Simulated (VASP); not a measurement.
# Ir (Fm-3m) in VASP: further runs

Aim: see how the results for Ir move with the level of theory and the settings. Levels: LDA, PBE. Tasks: single point.

Everything below comes from runs of VASP 6.6.1. Logs are shortened: lines on timing, memory, paths and dates and some standing lists are left out, and cuts for length are marked.

## 1. The cell of the first run

The structure is cubic, space group Fm-3m (No. 225). Conventional cell: a = 3.831 Å, b = 3.831 Å, c = 3.831 Å, α = 90.00°, β = 90.00°, γ = 90.00°. Ir (site symmetry m-3m) has 12 Ir at 2.71 Å within 3.6 Å.

## 2. Single point, LDA

Input file INCAR:

```
  PREC = Accurate
  ENCUT = 520
  EDIFF = 1E-6
  ISMEAR = -1
  SIGMA = 0.05
  LREAL = F
  LASPH = T
  NELM = 100
  ALGO = Normal
  ISIF = 2
  LWAVE = F
  LCHARG = F
  GGA = CA
  NBANDS = 10
```

Input file KPOINTS:

```
regular mesh
0
Gamma
  13 13 13
```

Input file POSCAR:

```
Ir
1.0
    0.0000000000      1.9156000000      1.9156000000
    1.9156000000      0.0000000000      1.9156000000
    1.9156000000      1.9156000000      0.0000000000
Ir
1
Direct
    0.0000000000      0.0000000000      0.0000000000
```

Potentials or basis: VASP PAW LDA potentials, release 64 (Ir).

Started as:

```console
cat potpaw_LDA.64/Ir/POTCAR > POTCAR
mpirun -np 1 vasp_std > vasp.out
```

OUTCAR:

```text
PREC = Accurate
   ENCUT = 520
   EDIFF = 1E-6
   ISMEAR = -1
   LREAL = F
   LASPH = T
   NELM = 100
   ISIF = 2
   GGA = CA

 ion  position               nearest neighbor table
   1  0.000  0.000  0.000-

  LATTYP: Found a face centered cubic cell.
 ALAT       =     3.8312000000

  Lattice vectors:

 A1 = (   0.0000000000,   1.9156000000,   1.9156000000)
 A2 = (   1.9156000000,   0.0000000000,   1.9156000000)
 A3 = (   1.9156000000,   1.9156000000,   0.0000000000)

Analysis of symmetry for initial positions (statically):
=====================================================================
 Subroutine PRICEL returns:
 Original cell was already a primitive cell.

 Routine SETGRP: Setting up the symmetry group for a
 face centered cubic supercell.

 Subroutine GETGRP returns: Found 48 space group operations
 (whereof 48 operations were pure point group operations)
 out of a pool of 48 trial point group operations.

The static configuration has the point symmetry O_h .

Analysis of symmetry for dynamics (positions and initial velocities):
=====================================================================
 Subroutine PRICEL returns:
 Original cell was already a primitive cell.

 Routine SETGRP: Setting up the symmetry group for a
 face centered cubic supercell.

 Subroutine GETGRP returns: Found 48 space group operations
 (whereof 48 operations were pure point group operations)
 out of a pool of 48 trial point group operations.

The dynamic configuration has the point symmetry O_h .

 Subroutine INISYM returns: Found 48 space group operations
 (whereof 48 operations are pure point group operations),
 and found     1 'primitive' translations

----------------------------------------------------------------------------------------

                                     Primitive cell

  volume of cell :      14.0587

  direct lattice vectors                    reciprocal lattice vectors
     0.000000000  1.915600000  1.915600000    -0.261014826  0.261014826  0.261014826
     1.915600000  0.000000000  1.915600000     0.261014826 -0.261014826  0.261014826
     1.915600000  1.915600000  0.000000000     0.261014826  0.261014826 -0.261014826

  length of vectors
     2.709067500  2.709067500  2.709067500     0.452090940  0.452090940  0.452090940

  position of ions in fractional coordinates (direct lattice)
     0.000000000  0.000000000  0.000000000

  ion indices of the primitive-cell ions
   primitive index   ion index
                 1           1

----------------------------------------------------------------------------------------

 KPOINTS: regular mesh

Automatic generation of k-mesh.
 Grid dimensions read from file:
 generate k-points for:   13   13   13

 Generating k-lattice:

  Cartesian coordinates                     Fractional coordinates (reciprocal lattice)
    -0.020078064  0.020078064  0.020078064     0.076923077  0.000000000  0.000000000
     0.020078064 -0.020078064  0.020078064     0.000000000  0.076923077  0.000000000
     0.020078064  0.020078064 -0.020078064     0.000000000  0.000000000  0.076923077

  Length of vectors
     0.034776226  0.034776226  0.034776226

  Shift w.r.t. Gamma in fractional coordinates (k-lattice)
     0.000000000  0.000000000  0.000000000

 Subroutine IBZKPT returns following result:
 ===========================================

 Found     84 irreducible k-points:

 Following reciprocal coordinates:
            Coordinates               Weight
  0.000000  0.000000  0.000000      1.000000
  0.076923  0.000000  0.000000      8.000000
  0.153846  0.000000  0.000000      8.000000
  0.230769  0.000000  0.000000      8.000000
  0.307692  0.000000  0.000000      8.000000
  0.384615  0.000000  0.000000      8.000000
[... 16 lines left out ...]
  0.384615  0.153846  0.000000     24.000000
  0.461538  0.153846  0.000000     24.000000
 [... further k-points ...]
   k-points           NKPTS =     84   k-points in BZ     NKDIM =     84   number of bands    NBANDS=     10
   number of dos      NEDOS =    301   number of ions     NIONS =      1
   total plane-waves  NPLWV =   8000
   dimension x,y,z NGX =    20 NGY =   20 NGZ =   20
   dimension x,y,z NGXF=    40 NGYF=   40 NGZF=   40
   ions per type =               1
   NGX,Y,Z   is equivalent  to a cutoff of  12.27, 12.27, 12.27 a.u.
   NGXF,Y,Z  is equivalent  to a cutoff of  24.55, 24.55, 24.55 a.u.
 SYSTEM =  unknown system
   PREC   = accura    normal or accurate (medium, high low for compatibility)
   ISTART =      0    job   : 0-new  1-cont  2-samecut
   ICHARG =      2    charge: 1-file 2-atom 10-const
   ISPIN  =      1    spin polarized calculation?
   LNONCOLLINEAR =      F non collinear calculations
   LSORBIT =      F    spin-orbit coupling
   LASPH  =      T    aspherical Exc in radial PAW
   ENCUT  =  520.0 eV  38.22 Ry    6.18 a.u.   5.04  5.04  5.04*2*pi/ulx,y,z
   NELM   =    100;   NELMIN=  2; NELMDL= -5     # of ELM steps
   EDIFF  = 0.1E-05   stopping-criterion for ELM
   LREAL  =      F    real-space projection
   EDIFFG = 0.1E-04   stopping-criterion for IOM
   NSW    =      0    number of steps for IOM
   IBRION =     -1    ionic relax: 0-MD 1-quasi-New 2-CG
   NFREE  =      0    steps in history (QN), initial steepest desc. (CG)
   ISIF   =      2    stress and relaxation
   ISYM   =      2    0-nonsym 1-usesym 2-fastsym
   POTIM  = 0.5000    time-step for ionic-motion
   TEBEG  =    0.0;   TEEND  =   0.0 temperature during run
   PSTRESS=    0.0 pullay stress
   NELECT =       9.0000    total number of electrons
   NUPDOWN=      -1.0000    fix difference up-down
   EMIN   =  10.00;   EMAX   =-10.00  energy-range for DOS
   EFERMI =   0.00;   METHOD = LEGACY
   ISMEAR =    -1;   SIGMA  =   0.05  broadening in eV -4-tet -1-fermi 0-gaus
   EFERMI_NEDOS =   21; number of points for ismear=-14 and -15
   IALGO  =     38    algorithm
   IMIX   =      4    mixing-type and parameters
     AMIX     =   0.40;   BMIX     =  1.00
     AMIX_MAG =   1.60;   BMIX_MAG =  1.00
  volume/ion in A,a.u.               =      14.06        94.87
  Fermi-wavevector in a.u.,A,eV,Ry     =   1.410937  2.666284 27.085691  1.990742
  Thomas-Fermi vector in A             =   2.532839
   LORBIT       =      0    0 simple, 1 ext, 2 COOP (PROOUT), +10 PAW based schemes
   GGA     = CA    functional components
   LHFCALC =     F    Hartree Fock is set to
   AEXX    =    0.0000 exact exchange contribution
   IVDW    =     0    specifies the selected vdW correction
   LEPSILON=     F    determine dielectric tensor
   LRPA    =     F    only Hartree local field effects (RPA)
 non-spin polarized calculation
  energy-cutoff  :      520.00
  volume of cell :       14.06
 maximum number of plane-waves:       388
   NGX =  9   NGY =  9   NGZ =  9

 number of electron       9.0000000 magnetization

 Free energy of the ion-electron system (eV)
  ---------------------------------------------------
  ext. energy  EPLUGINS =         0.00000000
  ---------------------------------------------------
  free energy    TOTEN  =       -10.32014265 eV

  energy without entropy =      -10.31044190  energy(sigma->0) =      -10.31529227

 E-fermi :  10.4346     XC(G=0): -14.1751

 val. band max:       10.4175244347   @ k =  -0.4615   0.4615   0.0000
 cond. band min:      10.4717874130   @ k =   0.4615   0.1538   0.0769
 fundamental gap:      0.0542629784
 Fermi energy:        10.4345917910

 k-point     1 :       0.0000    0.0000    0.0000
  band No.  band energies     occupation
      1      -0.7531      2.00000
      2       6.4680      2.00000
      3       6.4680      2.00000
      4       6.4680      2.00000
      5       9.2262      2.00000
      6       9.2262      2.00000
      7      24.7496      0.00000
      8      30.3294      0.00000
      9      30.3294      0.00000
     10      30.3294      0.00000

 k-point     2 :       0.0769    0.0000    0.0000
  band No.  band energies     occupation
      1      -0.4891      2.00000
      2       6.3303      2.00000
      3       6.5813      2.00000
      4       6.5813      2.00000
      5       9.1543      2.00000
      6       9.1543      2.00000
      7      25.2047      0.00000
      8      29.0712      0.00000
      9      30.7670      0.00000
     10      30.7670      0.00000

 k-point     3 :       0.1538    0.0000    0.0000
  band No.  band energies     occupation
      1       0.2457      2.00000
      2       6.0342      2.00000
      3       6.8315      2.00000
      4       6.8315      2.00000
      5       9.0596      2.00000
      6       9.0596      2.00000
      7      26.2871      0.00000
      8      27.0140      0.00000
      9      32.0030      0.00000
     10      32.0030      0.00000

 k-point     4 :       0.2308    0.0000    0.0000
  band No.  band energies     occupation
      1       1.2290      2.00000
      2       5.9141      2.00000
      3       6.9445      2.00000
      4       6.9445      2.00000
      5       9.2706      2.00000
      6       9.2706      2.00000
      7      24.7802      0.00000
      8      27.2965      0.00000
      9      33.7730      0.00000
     10      33.7730      0.00000
[... 222 lines left out ...]
 k-point    22 :       0.3077    0.1538    0.0000
  band No.  band energies     occupation
      1       2.3102      2.00000
      2       5.0328      2.00000
      3       6.7152      2.00000
      4       7.6980      2.00000
      5       9.3072      2.00000
      6      10.3761      1.52613
      7      24.9039      0.00000
      8      28.2561      0.00000
      9      30.0597      0.00000
     10      31.3815      0.00000

 k-point    23 :       0.3846    0.1538    0.0000
  band No.  band energies     occupation
      1       2.8803      2.00000
      2       5.5236      2.00000
      3       6.2758      2.00000
      4       7.5246      2.00000
      5      10.8144      0.00100
      6      11.0203      0.00002
      7      22.0498      0.00000
      8      26.9764      0.00000
      9      29.3501      0.00000
     10      31.4994      0.00000

 k-point    24 :       0.4615    0.1538    0.0000
  band No.  band energies     occupation
      1       3.0042      2.00000
      2       5.7503      2.00000
      3       6.8048      2.00000
      4       7.2887      2.00000
      5      11.4103      0.00000
      6      12.6106      0.00000
      7      19.1435      0.00000
      8      26.0708      0.00000
      9      28.9105      0.00000
     10      30.1952      0.00000

 [... further k-points ...]

------------------------ aborting loop because EDIFF is reached ----------------------------------------

  FORCE on cell =-STRESS in cart. coord.  units (eV):
  Direction    XX          YY          ZZ          XY          YZ          ZX
  --------------------------------------------------------------------------------------
  -------------------------------------------------------------------------------------
  Total       -0.3034791     -0.3034791     -0.3034791      0.0000000      0.0000000      0.0000000
  in kB      -34.5855667    -34.5855667    -34.5855667      0.0000000      0.0000000      0.0000000
  external PRESSURE =     -34.5855667 kB  Pullay stress =       0.0000000 kB

 VOLUME and BASIS-vectors are now :
 -----------------------------------------------------------------------------
  energy-cutoff  :      520.00
  volume of cell :       14.06
      direct lattice vectors                 reciprocal lattice vectors
     0.000000000  1.915600000  1.915600000    -0.261014826  0.261014826  0.261014826
     1.915600000  0.000000000  1.915600000     0.261014826 -0.261014826  0.261014826
     1.915600000  1.915600000  0.000000000     0.261014826  0.261014826 -0.261014826

 POSITION                                       TOTAL-FORCE (eV/Angst)
 -----------------------------------------------------------------------------------
      0.00000      0.00000      0.00000         0.000000     -0.000000      0.000000
 -----------------------------------------------------------------------------------
    total drift:                                0.000000      0.000000      0.000000

  FREE ENERGIE OF THE ION-ELECTRON SYSTEM (eV)
  ---------------------------------------------------
  free  energy   TOTEN  =       -10.3201426471 eV

  energy  without entropy=      -10.3104418976  energy(sigma->0) =      -10.31529227
```

Run time: 4 s. Hardware: 1 thread of Intel Xeon 6975P-C (Granite Rapids), shared host; peak memory 0.13 GiB.

Results:

- Free energy: -10.3201 eV
- Pressure: -3.5 GPa
- Band gap on the k mesh: zero (an odd number of electrons rules out a gap without spin polarisation)

Caveat: the pressure is far from zero, so the cell isn’t at rest at this level; spin-orbit coupling is left out, which moves the levels of the heavy elements.

(Continued in part 2 of 2.)
